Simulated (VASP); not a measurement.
# BeCo (Pm-3m) in VASP: a series of runs, part 2 of 2

VASP 6.6.1. The steps go on from the part before.

### 3 Single point, PBEsol, collinear spin, ferromagnetic start

The input, INCAR:

```
SYSTEM = BeCo
PREC = Accurate
ENCUT = 520
EDIFF = 1E-6
ISMEAR = 1
SIGMA = 0.1
LREAL = .FALSE.
LASPH = .TRUE.
NELM = 150
ALGO = Normal
ISIF = 2
LWAVE = .FALSE.
LCHARG = .TRUE.
ISPIN = 2
MAGMOM = 0 2.5
LORBIT = 11
LMAXMIX = 4
GGA = PS
LELF = .TRUE.
LVHAR = .TRUE.
NBANDS = 16
```

The input, KPOINTS:

```
regular mesh
0
G
  9 9 9
  0 0 0
```

The input, POSCAR:

```
BeCo
1.0
    2.6060000000      0.0000000000      0.0000000000
    0.0000000000      2.6060000000      0.0000000000
    0.0000000000      0.0000000000      2.6060000000
Be Co
1 1
Direct
    0.0000000000      0.0000000000      0.0000000000
    0.5000000000      0.5000000000      0.5000000000
```

Potentials or basis: VASP PAW PBE potentials, release 64 (Be, Co).

Run with:

```console
$ cat potpaw_PBE.64/Be/POTCAR potpaw_PBE.64/Co/POTCAR > POTCAR
$ mpirun -np 1 vasp_std > vasp.out
```

OUTCAR:

```text
SYSTEM = BeCo
   PREC = Accurate
   ENCUT = 520
   EDIFF = 1E-6
   ISMEAR = 1
   LREAL = .FALSE.
   LASPH = .TRUE.
   NELM = 150
   ISIF = 2
   ISPIN = 2
   LORBIT = 11
   GGA = PS

 ion  position               nearest neighbor table
   1  0.000  0.000  0.000-   2 2.26   2 2.26   2 2.26   2 2.26   2 2.26   2 2.26   2 2.26   2 2.26

   2  0.500  0.500  0.500-   1 2.26   1 2.26   1 2.26   1 2.26   1 2.26   1 2.26   1 2.26   1 2.26

  LATTYP: Found a simple cubic cell.
 ALAT       =     2.6060000000

  Lattice vectors:

 A1 = (   2.6060000000,   0.0000000000,   0.0000000000)
 A2 = (   0.0000000000,   2.6060000000,   0.0000000000)
 A3 = (   0.0000000000,   0.0000000000,   2.6060000000)

Analysis of symmetry for initial positions (statically):
=====================================================================
 Subroutine PRICEL returns:
 Original cell was already a primitive cell.

 Routine SETGRP: Setting up the symmetry group for a
 simple cubic supercell.

 Subroutine GETGRP returns: Found 48 space group operations
 (whereof 48 operations were pure point group operations)
 out of a pool of 48 trial point group operations.

The static configuration has the point symmetry O_h .

Analysis of symmetry for dynamics (positions and initial velocities):
=====================================================================
 Subroutine PRICEL returns:
 Original cell was already a primitive cell.

 Routine SETGRP: Setting up the symmetry group for a
 simple cubic supercell.

 Subroutine GETGRP returns: Found 48 space group operations
 (whereof 48 operations were pure point group operations)
 out of a pool of 48 trial point group operations.

The dynamic configuration has the point symmetry O_h .

Analysis of structural, dynamic, and magnetic symmetry:
=====================================================================
 Subroutine PRICEL returns:
 Original cell was already a primitive cell.

 Routine SETGRP: Setting up the symmetry group for a
 simple cubic supercell.

 Subroutine GETGRP returns: Found 48 space group operations
 (whereof 48 operations were pure point group operations)
 out of a pool of 48 trial point group operations.

The overall configuration has the point symmetry O_h .

 Subroutine INISYM returns: Found 48 space group operations
 (whereof 48 operations are pure point group operations),
 and found     1 'primitive' translations

----------------------------------------------------------------------------------------

                                     Primitive cell

  volume of cell :      17.6980

  direct lattice vectors                    reciprocal lattice vectors
     2.606000000  0.000000000  0.000000000     0.383729854  0.000000000  0.000000000
     0.000000000  2.606000000  0.000000000     0.000000000  0.383729854  0.000000000
     0.000000000  0.000000000  2.606000000     0.000000000  0.000000000  0.383729854

  length of vectors
     2.606000000  2.606000000  2.606000000     0.383729854  0.383729854  0.383729854

  position of ions in fractional coordinates (direct lattice)
     0.000000000  0.000000000  0.000000000
     0.500000000  0.500000000  0.500000000

  ion indices of the primitive-cell ions
   primitive index   ion index
[... 63 lines left out ...]
   NGXF,Y,Z  is equivalent  to a cutoff of  25.52, 25.52, 25.52 a.u.
 SYSTEM =  BeCo
   PREC   = accura    normal or accurate (medium, high low for compatibility)
   ISTART =      0    job   : 0-new  1-cont  2-samecut
   ICHARG =      2    charge: 1-file 2-atom 10-const
   ISPIN  =      2    spin polarized calculation?
   LNONCOLLINEAR =      F non collinear calculations
   LSORBIT =      F    spin-orbit coupling
   LASPH  =      T    aspherical Exc in radial PAW
   ENCUT  =  520.0 eV  38.22 Ry    6.18 a.u.   4.85  4.85  4.85*2*pi/ulx,y,z
   NELM   =    150;   NELMIN=  2; NELMDL= -5     # of ELM steps
   EDIFF  = 0.1E-05   stopping-criterion for ELM
   LREAL  =      F    real-space projection
   EDIFFG = 0.1E-04   stopping-criterion for IOM
   NSW    =      0    number of steps for IOM
   IBRION =     -1    ionic relax: 0-MD 1-quasi-New 2-CG
   NFREE  =      0    steps in history (QN), initial steepest desc. (CG)
   ISIF   =      2    stress and relaxation
   ISYM   =      2    0-nonsym 1-usesym 2-fastsym
   POTIM  = 0.5000    time-step for ionic-motion
   TEBEG  =    0.0;   TEEND  =   0.0 temperature during run
   PSTRESS=    0.0 pullay stress
   NELECT =      11.0000    total number of electrons
   NUPDOWN=      -1.0000    fix difference up-down
   EMIN   =  10.00;   EMAX   =-10.00  energy-range for DOS
   EFERMI =   0.00;   METHOD = LEGACY
   ISMEAR =     1;   SIGMA  =   0.10  broadening in eV -4-tet -1-fermi 0-gaus
   EFERMI_NEDOS =   21; number of points for ismear=-14 and -15
   IALGO  =     38    algorithm
   IMIX   =      4    mixing-type and parameters
     AMIX     =   0.40;   BMIX     =  1.00
     AMIX_MAG =   1.60;   BMIX_MAG =  1.00
  volume/ion in A,a.u.               =       8.85        59.72
  Fermi-wavevector in a.u.,A,eV,Ry     =   1.397112  2.640159 26.557522  1.951923
  Thomas-Fermi vector in A             =   2.520400
   LORBIT       =     11    0 simple, 1 ext, 2 COOP (PROOUT), +10 PAW based schemes
   GGA     = PS    functional components
   LHFCALC =     F    Hartree Fock is set to
   AEXX    =    0.0000 exact exchange contribution
   IVDW    =     0    specifies the selected vdW correction
   LEPSILON=     F    determine dielectric tensor
   LRPA    =     F    only Hartree local field effects (RPA)
 spin polarized calculation
 Methfessel and Paxton  Order N= 1 SIGMA  =   0.10
  energy-cutoff  :      520.00
  volume of cell :       17.70
 maximum number of plane-waves:       488
 NGX is ok and might be reduce to    20
   NGX =  9   NGY =  9   NGZ =  9

 number of electron      10.9999998 magnetization       0.3741362

 Free energy of the ion-electron system (eV)
  ---------------------------------------------------
  ext. energy  EPLUGINS =         0.00000000
  ---------------------------------------------------
  free energy    TOTEN  =       -12.36162561 eV

  energy without entropy =      -12.36139100  energy(sigma->0) =      -12.36154741

 E-fermi :   8.6379     XC(G=0): -12.6022

 val. band max:        8.6291053332   @ k =   0.1111   0.1111   0.0000
 cond. band min:       8.6669230776   @ k =   0.3333   0.1111   0.1111
 fundamental gap:      0.0378177444
 Fermi energy:         8.6379285444

 spin component 1

 k-point     1 :       0.0000    0.0000    0.0000
  band No.  band energies     occupation
      1      -0.8635      1.00000
      2       5.8814      1.00000
      3       5.8814      1.00000
      4       8.3902      1.00128
      5       8.3902      1.00128
      6       8.3902      1.00128
[... 435 lines left out ...]
      5       7.9440      1.00000
      6       8.3768      1.00069
[... 8 lines left out ...]
     15      36.5578      0.00000
     16      37.7205      0.00000

 [... further k-points ...]

 spin component 2

 k-point     1 :       0.0000    0.0000    0.0000
  band No.  band energies     occupation
      1      -0.8456      1.00000
      2       6.1223      1.00000
      3       6.1223      1.00000
      4       8.8505     -0.00521
      5       8.8505     -0.00521
      6       8.8505     -0.00521
[... 435 lines left out ...]
      5       8.3313      1.00006
      6       8.6753      0.20711
[... 8 lines left out ...]
     15      36.6037      0.00000
     16      37.8146      0.00000

 [... further k-points ...]
[... 5 lines left out ...]
  --------------------------------------------------------------------------------------
  -------------------------------------------------------------------------------------
  Total       -0.9881261     -0.9881261     -0.9881261     -0.0000000     -0.0000000     -0.0000000
  in kB      -89.4539935    -89.4539935    -89.4539935     -0.0000000     -0.0000000     -0.0000000
  external PRESSURE =     -89.4539935 kB  Pullay stress =       0.0000000 kB

 VOLUME and BASIS-vectors are now :
 -----------------------------------------------------------------------------
  energy-cutoff  :      520.00
  volume of cell :       17.70
      direct lattice vectors                 reciprocal lattice vectors
     2.606000000  0.000000000  0.000000000     0.383729854  0.000000000  0.000000000
     0.000000000  2.606000000  0.000000000     0.000000000  0.383729854  0.000000000
     0.000000000  0.000000000  2.606000000     0.000000000  0.000000000  0.383729854

 POSITION                                       TOTAL-FORCE (eV/Angst)
 -----------------------------------------------------------------------------------
      0.00000      0.00000      0.00000         0.000000      0.000000      0.000000
      1.30300      1.30300      1.30300         0.000000      0.000000      0.000000
 -----------------------------------------------------------------------------------
    total drift:                               -0.000000      0.000000      0.000000

  FREE ENERGIE OF THE ION-ELECTRON SYSTEM (eV)
  ---------------------------------------------------
  free  energy   TOTEN  =       -12.3616256067 eV

  energy  without entropy=      -12.3613910032  energy(sigma->0) =      -12.36154741

 total charge

# of ion       s       p       d       tot
------------------------------------------
    1        0.452   0.715   0.000   1.167
    2        0.476   0.561   7.418   8.455
--------------------------------------------------
tot          0.928   1.275   7.418   9.622

 magnetization (x)

# of ion       s       p       d       tot
------------------------------------------
    1       -0.005  -0.012   0.000  -0.017
    2        0.000   0.005   0.385   0.390
--------------------------------------------------
tot         -0.005  -0.007   0.385   0.373
```

stdout:

```text
POSCAR found type information on POSCAR BeCo
 POSCAR found :  2 types and       2 ions
 scaLAPACK will be used
 -----------------------------------------------------------------------------
|                                                                             |
|                                                                             |
|     You enforced a specific xc type in the INCAR file but a different       |
|     I HOPE YOU KNOW WHAT YOU ARE DOING!                                     |
|                                                                             |
 -----------------------------------------------------------------------------

 LDA part: xc-table for (Slater+PW92), standard interpolation
 POSCAR, INCAR and KPOINTS ok, starting setup
 FFT: planning ... GRIDC
 FFT: planning ... GRID_SOFT
 FFT: planning ... GRID
 WAVECAR not read
 entering main loop
```

Run time: 19 s. Hardware: 1 thread of AMD EPYC 7R13 (Zen 3), shared host; peak memory 0.11 GiB.

Results:

```yaml
Free_energy: -12.3616 eV
Pressure: -8.9 GPa
Net_moment: 0.37 μB per cell
Site_moments: Be -0.02; Co +0.39 μB
Valence_electrons_inside_the_program's_atomic_spheres: Be 1.17; Co 8.46
```

Caveat: the PAW data sets were made with another functional, which shifts forces and pressure a little.
